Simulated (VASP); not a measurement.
YTe, 2 atoms in the cell. The structure is cubic, space group Fm-3m (No. 225). Conventional cell: a = 6.080 Å, b = 6.080 Å, c = 6.080 Å, α = 90.00°, β = 90.00°, γ = 90.00°. Y (site symmetry m-3m) has 6 Te at 3.04 Å within 4.0 Å. Te (site symmetry m-3m) has 6 Y at 3.04 Å within 4.0 Å. 

```yaml
Program: VASP 6.6.1
Task: single point
Functional: LDA
Potentials_or_basis: VASP PAW LDA potentials, release 64 (Y_sv, Te)
Cutoff: 520 eV
k_mesh: 8 × 8 × 8
Occupations: methfessel-paxton, width 0.05 eV
Spin: no spin polarisation
Dipole_correction: no
Further_INCAR_settings: ALGO = Normal; EDIFF = 1e-06; NBANDS = 16
```

Potentials or basis: VASP PAW LDA potentials, release 64 (Y_sv, Te).

The run is started by

```sh
$ cat potpaw_LDA.64/Y_sv/POTCAR potpaw_LDA.64/Te/POTCAR > POTCAR
$ mpirun -np 1 vasp_std > vasp.out
```

Hardware: 1 thread of AMD EPYC 9R45 96-Core Processor (Zen 5), with other jobs on the host.

Q: Estimate the wall time of this run.

A: Wall time 20 s on 1 thread of AMD EPYC 9R45 96-Core Processor (Zen 5), with other jobs on the host, peak memory 0.15 GiB. Counts: scf iterations 14, k points 29.
